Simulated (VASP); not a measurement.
MoPd: band structure with TB-mBJ

Crystal: MoPd.

```xyz
2
Lattice="1.3877 0.8012 4.6448 -1.3877 0.8012 4.6448 0.0000 -1.6023 4.6448" Properties=species:S:1:pos:R:3 pbc="T T T"
Pd    0.0000    0.0000    6.9672
Mo    0.0000    0.0000    0.0000
```

The cell comes from a database or a generator and needn't be the stable form of this composition.

* Program: VASP 6.6.1
* Task: band structure
* Functional: TB-mBJ
* Potentials or basis: VASP PAW PBE potentials, release 64 (Pd, Mo_sv)
* Cutoff: 520 eV
* k mesh: 11 × 11 × 11
* Occupations: methfessel-paxton, width 0.2 eV
* Spin: no spin polarisation
* Further INCAR settings: ALGO = Normal; EDIFF = 1e-07

```json
{
  "Band gap along the path": "none (metal or under the smearing width)"
}
```

Levels at the corners of the path, in eV from the Fermi level:
```tsv
point	band 8	band 9	band 10	band 11	band 12	band 13	band 14	band 15	band 16
Γ	-3.21	-2.62	-2.40	-2.40	-0.19	-0.19	0.98	2.50	2.50
L	-3.10	-2.95	-2.43	-0.89	-0.68	0.98	3.83	4.04	5.93
L	-3.10	-2.95	-2.43	-0.89	-0.68	0.98	3.83	4.04	5.93
B1	-3.69	-3.05	-1.11	-0.73	-0.27	0.28	1.81	6.57	7.54
B	-3.69	-3.05	-1.11	-0.73	-0.27	0.28	1.81	6.57	7.54
Z	-3.10	-3.10	-1.97	-1.97	-1.86	-0.65	-0.65	2.03	2.03
Z	-3.10	-3.10	-1.97	-1.97	-1.86	-0.65	-0.65	2.03	2.03
Γ	-3.21	-2.62	-2.40	-2.40	-0.19	-0.19	0.98	2.50	2.50
Γ	-3.21	-2.62	-2.40	-2.40	-0.19	-0.19	0.98	2.50	2.50
X	-3.70	-3.12	-1.19	-0.66	-0.28	0.26	1.69	6.72	7.26
Q	-3.70	-3.12	-1.19	-0.66	-0.28	0.26	1.69	6.72	7.26
F	-2.93	-2.65	-0.69	0.34	1.33	2.06	2.36	3.74	4.06
F	-2.93	-2.65	-0.69	0.34	1.33	2.06	2.36	3.74	4.06
P1	-2.86	-2.80	-0.71	-0.66	0.98	1.78	3.11	3.74	3.99
P1	-2.86	-2.80	-0.71	-0.66	0.98	1.78	3.11	3.74	3.99
Z	-3.10	-3.10	-1.97	-1.97	-1.86	-0.65	-0.65	2.03	2.03
L	-3.10	-2.95	-2.43	-0.89	-0.68	0.98	3.83	4.04	5.93
P	-2.86	-2.80	-0.71	-0.66	0.98	1.78	3.11	3.74	3.99
```

It took 7.7 min on 1 thread of Intel(R) Xeon(R) Platinum 8375C CPU @ 2.90GHz (Ice Lake), with other jobs on the host, peak memory 0.33 GiB.
